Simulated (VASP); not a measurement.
# BaTl2 (P6_3/mmc) in VASP: single point with PBEsol+D3(BJ)

Aim: the single point of BaTl2 with PBEsol+D3(BJ).

All numbers are computed with VASP 6.6.1; they aren't measurements. Logs are shortened: lines on timing, memory, paths and dates and some standing lists are left out, and cuts for length are marked.

## Step 1: The cell of the first run

Symmetry: P6_3/mmc, No. 194, hexagonal system. The conventional cell has a = 5.294 Å, b = 5.294 Å, c = 8.628 Å, α = 90.00°, β = 90.00°, γ = 120.00°. Within 4.6 Å of Ba (site symmetry -6m2) lie 12 Tl at 3.53 to 3.98 Å and 2 Ba at 4.31 Å. Within 4.2 Å of Tl (site symmetry 3m) lie 4 Tl at 3.16 to 3.52 Å and 6 Ba at 3.53 to 3.98 Å.

## Step 2: Single point, PBEsol+D3(BJ)

File INCAR:

```
PREC = Accurate
ENCUT = 520
EDIFF = 1E-6
ISMEAR = 1
SIGMA = 0.2
LREAL = F
LASPH = T
NELM = 80
ALGO = Normal
ISIF = 2
LWAVE = F
LCHARG = F
GGA = PS
IVDW = 12
NBANDS = 45
```

File KPOINTS:

```
regular mesh
0
Gamma
  6 6 4
```

File POSCAR:

```
BaTl2
1.0
    5.2941074600      0.0000000000      0.0000000000
   -2.6470537300      4.5848315500      0.0000000000
    0.0000000000      0.0000000000      8.6283393200
Ba Tl
2 4
Direct
    0.0000000000      0.0000000000      0.2500000000
    0.0000000000      0.0000000000      0.7500000000
    0.3333333300      0.6666666700      0.4537343500
    0.6666666700      0.3333333300      0.9537343500
    0.6666666700      0.3333333300      0.5462656500
    0.3333333300      0.6666666700      0.0462656500
```

Potentials or basis: VASP PAW PBE potentials, release 64 (Ba_sv, Tl_d).

On the command line:

```console
$ cat potpaw_PBE.64/Ba_sv/POTCAR potpaw_PBE.64/Tl_d/POTCAR > POTCAR
$ mpirun -np 1 vasp_std > vasp.out
```

OUTCAR:

```text
PREC = Accurate
   ENCUT = 520
   EDIFF = 1E-6
   ISMEAR = 1
   LREAL = F
   LASPH = T
   NELM = 80
   ISIF = 2
   GGA = PS
   IVDW = 12
 IVDW          = 12

 ion  position               nearest neighbor table
   1  0.000  0.000  0.250-   3 3.53   6 3.53   3 3.53   6 3.53   3 3.53   6 3.53   5 3.98   4 3.98
                             4 3.98   5 3.98   4 3.98   5 3.98   2 4.31   2 4.31
   2  0.000  0.000  0.750-   4 3.53   5 3.53   4 3.53   5 3.53   4 3.53   5 3.53   3 3.98   6 3.98
                             3 3.98   6 3.98   3 3.98   6 3.98   1 4.31   1 4.31
   3  0.333  0.667  0.454-   5 3.16   5 3.16   5 3.16   6 3.52   1 3.53   1 3.53   1 3.53   2 3.98
                             2 3.98   2 3.98
   4  0.667  0.333  0.954-   6 3.16   6 3.16   6 3.16   5 3.52   2 3.53   2 3.53   2 3.53   1 3.98
                             1 3.98   1 3.98
   5  0.667  0.333  0.546-   3 3.16   3 3.16   3 3.16   4 3.52   2 3.53   2 3.53   2 3.53   1 3.98
                             1 3.98   1 3.98
   6  0.333  0.667  0.046-   4 3.16   4 3.16   4 3.16   3 3.52   1 3.53   1 3.53   1 3.53   2 3.98
                             2 3.98   2 3.98

  LATTYP: Found a hexagonal cell.
 ALAT       =     5.2941074600
 C/A-ratio  =     1.6298005632

  Lattice vectors:

 A1 = (   5.2941074600,   0.0000000000,   0.0000000000)
 A2 = (  -2.6470537300,   4.5848315500,   0.0000000000)
 A3 = (   0.0000000000,   0.0000000000,   8.6283393200)

Analysis of symmetry for initial positions (statically):
=====================================================================
 Subroutine PRICEL returns:
 Original cell was already a primitive cell.

 Routine SETGRP: Setting up the symmetry group for a
 hexagonal supercell.

 Subroutine GETGRP returns: Found 24 space group operations
 (whereof 12 operations were pure point group operations)
 out of a pool of 24 trial point group operations.

The static configuration has the point symmetry D_3d.
 The point group associated with its full space group is D_6h.

Analysis of symmetry for dynamics (positions and initial velocities):
=====================================================================
 Subroutine PRICEL returns:
 Original cell was already a primitive cell.

 Routine SETGRP: Setting up the symmetry group for a
 hexagonal supercell.

 Subroutine GETGRP returns: Found 24 space group operations
 (whereof 12 operations were pure point group operations)
 out of a pool of 24 trial point group operations.

The dynamic configuration has the point symmetry D_3d.
 The point group associated with its full space group is D_6h.

 Subroutine INISYM returns: Found 24 space group operations
 (whereof 12 operations are pure point group operations),
 and found     1 'primitive' translations

----------------------------------------------------------------------------------------

                                     Primitive cell

  volume of cell :     209.4322

  direct lattice vectors                    reciprocal lattice vectors
     5.294107460  0.000000000  0.000000000     0.188889252  0.109055261  0.000000000
    -2.647053730  4.584831550  0.000000000     0.000000000  0.218110521  0.000000000
     0.000000000  0.000000000  8.628339320     0.000000000  0.000000000  0.115897157

  length of vectors
     5.294107460  5.294107459  8.628339320     0.218110521  0.218110521  0.115897157

  position of ions in fractional coordinates (direct lattice)
     0.000000000  0.000000000  0.250000000
     0.000000000  0.000000000  0.750000000
     0.333333330  0.666666670  0.453734350
     0.666666670  0.333333330  0.953734350
     0.666666670  0.333333330  0.546265650
     0.333333330  0.666666670  0.046265650

  ion indices of the primitive-cell ions
   primitive index   ion index
                 1           1
                 2           2
                 3           3
                 4           4
                 5           5
                 6           6

----------------------------------------------------------------------------------------

 KPOINTS: regular mesh

Automatic generation of k-mesh.
 Grid dimensions read from file:
 generate k-points for:    6    6    4

 Generating k-lattice:

  Cartesian coordinates                     Fractional coordinates (reciprocal lattice)
     0.031481542  0.018175877  0.000000000     0.166666667  0.000000000  0.000000000
     0.000000000  0.036351754  0.000000000     0.000000000  0.166666667  0.000000000
     0.000000000  0.000000000  0.028974289     0.000000000  0.000000000  0.250000000

  Length of vectors
     0.036351754  0.036351754  0.028974289

  Shift w.r.t. Gamma in fractional coordinates (k-lattice)
     0.000000000  0.000000000  0.000000000

 Subroutine IBZKPT returns following result:
 ===========================================

 Found     21 irreducible k-points:

 Following reciprocal coordinates:
            Coordinates               Weight
  0.000000  0.000000  0.000000      1.000000
  0.166667  0.000000  0.000000      6.000000
  0.333333  0.000000  0.000000      6.000000
  0.500000  0.000000  0.000000      3.000000
  0.166667  0.166667  0.000000      6.000000
  0.333333  0.166667  0.000000     12.000000
[... 13 lines left out ...]
  0.333333  0.166667  0.500000     12.000000
  0.333333  0.333333  0.500000      2.000000
   k-points           NKPTS =     21   k-points in BZ     NKDIM =     21   number of bands    NBANDS=     45
   number of dos      NEDOS =    301   number of ions     NIONS =      6
   total plane-waves  NPLWV = 102400
   dimension x,y,z NGX =    40 NGY =   40 NGZ =   64
   dimension x,y,z NGXF=    80 NGYF=   80 NGZF=  128
   ions per type =               2   4
   NGX,Y,Z   is equivalent  to a cutoff of  12.56, 12.56, 12.33 a.u.
   NGXF,Y,Z  is equivalent  to a cutoff of  25.12, 25.12, 24.66 a.u.
 SYSTEM =  unknown system
   PREC   = accura    normal or accurate (medium, high low for compatibility)
   ISTART =      0    job   : 0-new  1-cont  2-samecut
   ICHARG =      2    charge: 1-file 2-atom 10-const
   ISPIN  =      1    spin polarized calculation?
   LNONCOLLINEAR =      F non collinear calculations
   LSORBIT =      F    spin-orbit coupling
   LASPH  =      T    aspherical Exc in radial PAW
   ENCUT  =  520.0 eV  38.22 Ry    6.18 a.u.   9.84  9.84 16.04*2*pi/ulx,y,z
   NELM   =     80;   NELMIN=  2; NELMDL= -5     # of ELM steps
   EDIFF  = 0.1E-05   stopping-criterion for ELM
   LREAL  =      F    real-space projection
   EDIFFG = 0.1E-04   stopping-criterion for IOM
   NSW    =      0    number of steps for IOM
   IBRION =     -1    ionic relax: 0-MD 1-quasi-New 2-CG
   NFREE  =      0    steps in history (QN), initial steepest desc. (CG)
   ISIF   =      2    stress and relaxation
   ISYM   =      2    0-nonsym 1-usesym 2-fastsym
   POTIM  = 0.5000    time-step for ionic-motion
   TEBEG  =    0.0;   TEEND  =   0.0 temperature during run
   PSTRESS=    0.0 pullay stress
   NELECT =      72.0000    total number of electrons
   NUPDOWN=      -1.0000    fix difference up-down
   EMIN   =  10.00;   EMAX   =-10.00  energy-range for DOS
   EFERMI =   0.00;   METHOD = LEGACY
   ISMEAR =     1;   SIGMA  =   0.20  broadening in eV -4-tet -1-fermi 0-gaus
   EFERMI_NEDOS =   21; number of points for ismear=-14 and -15
   IALGO  =     38    algorithm
   IMIX   =      4    mixing-type and parameters
     AMIX     =   0.40;   BMIX     =  1.00
     AMIX_MAG =   1.60;   BMIX_MAG =  1.00
  volume/ion in A,a.u.               =      34.91       235.55
  Fermi-wavevector in a.u.,A,eV,Ry     =   1.146845  2.167222 17.895095  1.315252
  Thomas-Fermi vector in A             =   2.283527
   LORBIT       =      0    0 simple, 1 ext, 2 COOP (PROOUT), +10 PAW based schemes
   GGA     = PS    functional components
   LHFCALC =     F    Hartree Fock is set to
   AEXX    =    0.0000 exact exchange contribution
   IVDW    =    12    specifies the selected vdW correction
   LEPSILON=     F    determine dielectric tensor
   LRPA    =     F    only Hartree local field effects (RPA)
 non-spin polarized calculation
 Methfessel and Paxton  Order N= 1 SIGMA  =   0.20
  energy-cutoff  :      520.00
  volume of cell :      209.43
 maximum number of plane-waves:      5664
 NGX is ok and might be reduce to    40
   NGX = 19   NGY = 19   NGZ = 33

 number of electron      71.9999995 magnetization

 Free energy of the ion-electron system (eV)
  ---------------------------------------------------
  ext. energy  EPLUGINS =         0.00000000
  ---------------------------------------------------
  free energy    TOTEN  =       -17.41014797 eV

  energy without entropy =      -17.41559124  energy(sigma->0) =      -17.41196239

 E-fermi :   4.4818     XC(G=0):  -9.4402

 val. band max:        4.3812859380   @ k =   0.1667   0.0000   0.2500
 cond. band min:       4.5351791424   @ k =   0.3333   0.0000   0.2500
 fundamental gap:      0.1538932044
 Fermi energy:         4.4817708682

 k-point     1 :       0.0000    0.0000    0.0000
  band No.  band energies     occupation
      1     -23.7510      2.00000
      2     -23.7275      2.00000
      3      -9.3103      2.00000
      4      -9.0288      2.00000
      5      -9.0288      2.00000
      6      -8.9825      2.00000
[... 37 lines left out ...]
     44       6.9506     -0.00000
     45       8.2403     -0.00000

 k-point     2 :       0.1667    0.0000    0.0000
  band No.  band energies     occupation
      1     -23.7501      2.00000
      2     -23.7268      2.00000
      3      -9.2932      2.00000
      4      -9.0622      2.00000
      5      -9.0289      2.00000
      6      -8.9952      2.00000
[... 37 lines left out ...]
     44       7.2819     -0.00000
     45       7.9691     -0.00000

 k-point     3 :       0.3333    0.0000    0.0000
  band No.  band energies     occupation
      1     -23.7481      2.00000
      2     -23.7253      2.00000
      3      -9.2627      2.00000
      4      -9.1186      2.00000
      5      -9.0292      2.00000
      6      -9.0251      2.00000
[... 853 lines left out ...]
     44       7.5892     -0.00000
     45       8.4744     -0.00000

 k-point    21 :       0.3333    0.3333    0.5000
  band No.  band energies     occupation
      1     -23.7354      2.00000
      2     -23.7354      2.00000
      3      -9.0643      2.00000
      4      -9.0643      2.00000
      5      -9.0641      2.00000
      6      -9.0641      2.00000
[... 37 lines left out ...]
     44       7.7683     -0.00000
     45       8.3930     -0.00000

------------------------ aborting loop because EDIFF is reached ----------------------------------------

 Edisp (eV)   -2.15097

 E8    (eV) :    -1.6407

  FORCE on cell =-STRESS in cart. coord.  units (eV):
  Direction    XX          YY          ZZ          XY          YZ          ZX
  --------------------------------------------------------------------------------------
  -------------------------------------------------------------------------------------
  Total      -3.70458    -3.70458    -4.07743     0.00000     0.00000    -0.00000
  in kB     -28.34040   -28.34040   -31.19273     0.00000     0.00000    -0.00000
  external pressure =      -29.29 kB  Pullay stress =        0.00 kB

 VOLUME and BASIS-vectors are now :
 -----------------------------------------------------------------------------
  energy-cutoff  :      520.00
  volume of cell :      209.43
      direct lattice vectors                 reciprocal lattice vectors
     5.294107460  0.000000000  0.000000000     0.188889252  0.109055261  0.000000000
    -2.647053730  4.584831550  0.000000000     0.000000000  0.218110521  0.000000000
     0.000000000  0.000000000  8.628339320     0.000000000  0.000000000  0.115897157

 POSITION                                       TOTAL-FORCE (eV/Angst)
 -----------------------------------------------------------------------------------
      0.00000      0.00000      2.15708         0.000000      0.000000     -0.000000
      0.00000      0.00000      6.47125         0.000000      0.000000     -0.000000
     -0.00000      3.05655      3.91497        -0.000000     -0.000000      0.026342
      2.64705      1.52828      8.22914        -0.000000      0.000000      0.026342
      2.64705      1.52828      4.71337        -0.000000     -0.000000     -0.026342
     -0.00000      3.05655      0.39920         0.000000      0.000000     -0.026342
 -----------------------------------------------------------------------------------
    total drift:                                0.000000     -0.000000     -0.000000

  FREE ENERGIE OF THE ION-ELECTRON SYSTEM (eV)
  ---------------------------------------------------
  free  energy   TOTEN  =       -19.5611193623 eV

  energy  without entropy=      -19.5665626303  energy(sigma->0) =      -19.56293378
```

It took 4.4 min on 1 thread of AMD EPYC 7R43 (Zen 3), shared host; peak memory 0.36 GiB.

What came out:

```yaml
Free_energy: -19.5611 eV
Pressure: -2.9 GPa
Largest_force: 0.026 eV/Å
Band_gap_on_the_k_mesh: zero (bands 36 and 37 overlap by 0.60 eV)
Dispersion_energy_per_atom: -0.358 eV
```

Forces on the atoms (eV/Å):
```
Ba   0.000  0.000  0.000
Ba   0.000  0.000  0.000
Tl   0.000  0.000  0.026
Tl   0.000  0.000  0.026
Tl   0.000  0.000 -0.026
Tl   0.000  0.000 -0.026
```

Stress tensor (GPa, compression positive):
```
-2.83  0.00  0.00
 0.00 -2.83  0.00
 0.00  0.00 -3.12
```

Caveat: the PAW data sets were made with another functional, which shifts forces and pressure a little; spin-orbit coupling is left out, which moves the levels of the heavy elements.
